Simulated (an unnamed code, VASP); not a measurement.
# P in two plane-wave programs

One calculation is typed for both programs; each brings its own data sets. How far apart do they land? The cell is taken from a series of runs on this material, whose earlier steps may have relaxed, scaled, displaced or heated it; both programs get it as it stands.

Program: the unnamed code. Level of theory: plane waves, with VASP 6.6.1 beside it; PBE with D3(BJ). Results are calculated unless marked as measured.

## Step 1: The starting structure

It takes space group Cmce (No. 64, orthorhombic). The conventional cell has a = 3.455 Å, b = 10.604 Å, c = 3.990 Å, α = 90.00°, β = 90.00°, γ = 90.00°. Nearest to P lie 3 P at 2.25 to 2.26 Å.

## Step 2: unnamed code: zone-centre phonons, PBE with D3(BJ)

The unnamed code runs on its PAW soft_1 files.

Second derivatives magnify differences that forces hide, and they need a tight electronic threshold.

input.yaml reads:

```yaml
crystal:
  lattice:
    - [1.7276260985, -5.3022214974, 0.0]
    - [1.7276260985, 5.3022214974, 0.0]
    - [0.0, 0.0, 3.9896424854]
  atoms:
    - { symbol: P, position: [0.8968815358, 0.1031184642, 0.0667548617] }
    - { symbol: P, position: [0.6031184642, 0.3968815358, 0.5667548617] }
    - { symbol: P, position: [0.1031184642, 0.8968815358, 0.9332451383] }
    - { symbol: P, position: [0.3968815358, 0.6031184642, 0.4332451383] }
kpoints:
  mp_grid: { grid: [16, 16, 12] }
hamiltonian:
  xc: pbe
  dispersion: d3bj
  pseudopotentials: { kind: paw, paw: { folder: soft_1 } }
scf:
  occupations: { method: methfessel_paxton, width: 0.2 }
output:
  eigenvalues: true
phonons:
  method: dfpt
```

Run with:

```console
> dft run input.yaml --threads 8 --pin off --max-ram 16384MiB --backend cpu --events-out ev --progress --plain --runs-dir out
```

Numbers of over 12 decimals in the logs are rounded to 6 here.

The program printed:

```text
zone centre: on kpoints.mp_grid the ground state, and the responses unless they are solved on pairs of k-points, stand on 826 of the mesh's 3072 k-points, reduced under 2 symmetry operations, with k and −k counted as one. Each operation leaves every solved displacement unchanged or reverses it
Engine: dft, aarch64-unknown-linux-gnu
Pseudopotentials: kind: paw
Pseudopotential: P, paw, valence charge 5, recommended cutoff 420 eV (normal), soft_1/P.paw
Functional definition: PBE
  parameter kappa = 0.804
  parameter beta = 0.066725
  exchange = pbe_x(kappa = kappa, mu = beta*pi^2/3)
  correlation = pbe_c(beta = beta)
Crystal: 4 atoms, lattice volume = 73.092 Å³
Basis set: ecut = 420 eV, 1429 PW (Γ), exchange–correlation on 80×80×60 points (8 copies of the dense FFT grid, shifted against one another)
Bands: 14, of which v1, the nominal top of the filled ones, is band 10 counted from 1 (9 counted from 0)
Symmetry: 8 space group operations
k-points: 826 of 3072 (irreducible under 2 space group operations, time reversal used)
Non-local potential: P, projectors of the file, l = 0: 2, l = 1: 2, l = 2: 1
PAW form: soft (Blöchl's): semilocal exchange-correlation on the pseudo side does not see the compensation charge
PAW one-centre angular grid: P, 110 points (default); XC on 64 Gauss nodes
Initial density: superposition of atomic densities (chi_scale 0.1, normalization cell)
Initial wavefunctions: pseudopotential atomic-orbital guess
Functional: x = pbe(κ = 0.804, μ = 0.219515), c = pbe(β = 0.066725)
SCF iter   1: F=—  HF=-3024.206528 eV  |F-HF|=—  |Δ(HF+E_count)|=         —  Δρ=3.78e-2  dr2=6.54e-1  ethr=3.10e-3  ⟨swp⟩=7.2  Hψ=88110  notcnv=0
preconditioner: auto → Kerker (q_TF=auto, 2.198 Å⁻¹)  [metal: Δε(μ)=0.029 eV  Ē_g=8.961 eV  σ=0.200 eV  W_gap=0.12  n_scr=12 (ndim 8)  ℏωp=19.4 eV  f_vac=0.000  D(μ)=0.19/eV (n_scr^D=0)]
SCF iter   2: F=—  HF=-3024.128934 eV  |F-HF|=—  |Δ(HF+E_count)|=   7.76e-2  S|Δr|=    0.00e0  Δρ=2.27e-2  dr2=2.51e-1  ethr=3.10e-3  ⟨swp⟩=1.1  Hψ=18289  notcnv=0
SCF iter   3: F=—  HF=-3024.083344 eV  |F-HF|=—  |Δ(HF+E_count)|=   4.56e-2  S|Δr|=    0.00e0  Δρ=1.67e-3  dr2=1.65e-3  ethr=1.26e-3  ⟨swp⟩=1.2  Hψ=12317  notcnv=0
SCF iter   4: F=—  HF=-3024.085946 eV  |F-HF|=—  |Δ(HF+E_count)|=   2.60e-3  S|Δr|=    0.00e0  Δρ=5.84e-4  dr2=1.57e-4  ethr=8.24e-6  ⟨swp⟩=2.9  Hψ=21856  notcnv=0
SCF iter   5: F=—  HF=-3024.086078 eV  |F-HF|=—  |Δ(HF+E_count)|=   1.32e-4  S|Δr|=    0.00e0  Δρ=1.24e-4  dr2=1.56e-5  ethr=7.86e-7  ⟨swp⟩=2.4  Hψ=20592  notcnv=0
SCF iter   6: F=—  HF=-3024.086077 eV  |F-HF|=—  |Δ(HF+E_count)|=   3.58e-7  S|Δr|=    0.00e0  Δρ=3.24e-5  dr2=1.57e-6  ethr=7.82e-8  ⟨swp⟩=2.3  Hψ=17977  notcnv=0
SCF iter   7: F=—  HF=-3024.086077 eV  |F-HF|=—  |Δ(HF+E_count)|=   1.35e-7  S|Δr|=    0.00e0  Δρ=7.75e-6  dr2=5.10e-8  ethr=7.86e-9  ⟨swp⟩=2.2  Hψ=17895  notcnv=0
SCF iter   8: F=—  HF=-3024.086077 eV  |F-HF|=—  |Δ(HF+E_count)|=   1.58e-9  S|Δr|=    0.00e0  Δρ=1.50e-6  dr2=5.14e-9  ethr=2.55e-10  ⟨swp⟩=2.5  Hψ=19143  notcnv=0
SCF iter   9: F=—  HF=-3024.086077 eV  |F-HF|=—  |Δ(HF+E_count)|=  3.78e-10  S|Δr|=    0.00e0  Δρ=4.50e-7  dr2=2.36e-10  ethr=2.57e-11  ⟨swp⟩=2.2  Hψ=18564  notcnv=0
SCF iter  10: F=-3024.086077 eV  HF=-3024.086077 eV  |F-HF|=0.00e0  |Δ(HF+E_count)|=  5.59e-11  S|Δr|=    0.00e0  Δρ=8.37e-8  dr2=7.63e-12  ethr=1.00e-12  ⟨swp⟩=7.3  Hψ=86625  notcnv=0
SCF 1 converged in 10 iterations: F = -3024.086077 eV  dr2 = 7.63e-12
  greatest PAW one-centre occupation: 0.810 electrons in one spin orbital (limit 2), on the P atom at site 3 (counted from 0), in its partial waves of l = 0
DFPT response loops at Γ: preconditioner auto → Kerker (q_TF=auto, 2.198 Å⁻¹) (partly filled bands, converged f_vac=0.000); β = 1.00, the filter's whole step (`scf.mixing.beta` (0.50) is not read by the response loops under this deck's `scf.mixing.preconditioner`; to damp them name `kerker` or `kerker_dos`, under which they read `scf.mixing.beta`, and type it under 1.00, their step now; both keys bind the ground state too); Broyden in place of MSR1
SCF converged after 10 iterations
Stability not checked: this state was not tested for a lower state beside it, because cold or Methfessel-Paxton smearing, or corrected tetrahedra, fill the levels in a way that the test cannot read (fill_not_monotonic; see scf.lower_state_search)
Free energy (F): -3024.086077 eV
Harris-Foulkes:  -3024.086077 eV  (|F-HF|=0.00e0)
Internal energy: -3024.086857 eV  (E = F + TS)
E sigma→0 (E₀):  -3024.086272 eV
Entropy (-TS):   0.000780 eV (0.195 meV/atom)
Fermi energy:    8.030114 eV
Step filling:    the computed levels leave a gap of 0.0000 eV = 0.0 smearing widths at the electron count; against every level under it full and every level over it empty, smearing changes F+E_penalty+E_count by -0.140 meV and its σ→0 estimate by -0.335 meV
--- Per-component energies (eV) ---
  E_band       = 27.389255
  E_kinetic    = 272.659364
  E_local      = -232.684042  (includes V_loc(G=0)·N_el)
  E_nonlocal   = 130.106294
  E_hartree    = 65.414882
  E_xc         = -290.532875
  E_vxc        = -242.789860  (∫ρ·V_xc dr)
  E_paw        = -2232.523271  (= ΣΔE_a)
  E_vpaw       = -30.732237  (= ΣTr[D̂ρ^β])
  E_aug_tail   = -0.000001  (compensation charges beyond the density's cutoff)
  E_ewald      = -734.990045
  E_disp       = -1.537163  (pairwise vdW)
  E_smearing   = 0.000780  (= −TS)
  E_closure    = -0.000000  (closes the sum)
  Σ components = -3024.086077   (vs F -3024.086077, Δ=0.00e0)
--- Band table (eV; the first three rows and the last of 826) ---
  k-point 0: bands = [... 6 lower, 3.8986, 5.0842, 5.4773, 7.2013, 8.9080, 9.5697, 9.7346, 11.4930]
  k-point 1: bands = [... 6 lower, 3.4962, 5.0950, 5.9225, 6.9501, 8.8945, 9.6958, 9.9093, 11.2252]
  k-point 2: bands = [... 6 lower, 3.8917, 5.1178, 6.3688, 6.6870, 9.0845, 9.5212, 10.5228, 10.6590]
  k-point 825: bands = [... 6 lower, 5.4096, 5.4096, 6.7905, 6.7905, 9.1784, 9.1784, 10.1930, 10.1930]
--- Phonons (Γ-DFPT): 3 representative perturbations + reference, on 826 of 3072 k-points (Σ response iterations 9) ---
  k mesh reduced under 2 symmetry operations, with k and −k counted as one. Each operation leaves every solved displacement unchanged or reverses it
  ASR residual: 1.398e-5 → 0.000e0 eV/Å²; symmetrization residual: 1.770e-6 eV/Å²
  pairwise dispersion correction: d3bj (s6 = 1.0, s8 = 0.7875, a1 = 0.4289, a2_bohr = 4.4407), with the weights of each atom's references fixed at the reference crystal's, and the forces and stress that the weights' published response gives there kept as a pressure on the atom's counted neighbours (hamiltonian.dispersion)
  ASR residual per site (eV/Å²): 1.40e-5 1.40e-5 1.40e-5 1.40e-5
  Γ frequencies (cm⁻¹): -26.07 0.00 0.00 0.00 182.77 206.27 360.19 376.25 381.13 390.77 418.95 434.72
  non-analytic LO–TO correction: not included (Born effective charges unavailable; polar crystals: no LO–TO splitting at Γ)
```

It took 48 s on 8 threads of Arm Neoverse V1, shared host; peak memory 2.6 GiB.

Reading the cycles: dr2 is the Hartree energy of the density residual (eV), the measure of convergence; HF is the Harris–Foulkes estimate of the energy, which meets the free energy F at convergence.

[end of part 1 of 2]

[Lines on the potential files, build, host, timing and source positions are cut from VASP's logs without a mark.]

[Logs are printed without paths, hosts, clocks, repeated set-up lines and the standing remarks that a program may print on its own settings, such as how far it seeks lower states.]

[Hosts, paths, dates, database ids (printed as entryN), source tags and the programs' standing remarks are cut or masked in the printed files.]

[VASP runs that did not converge can be left out without a line of their own.]
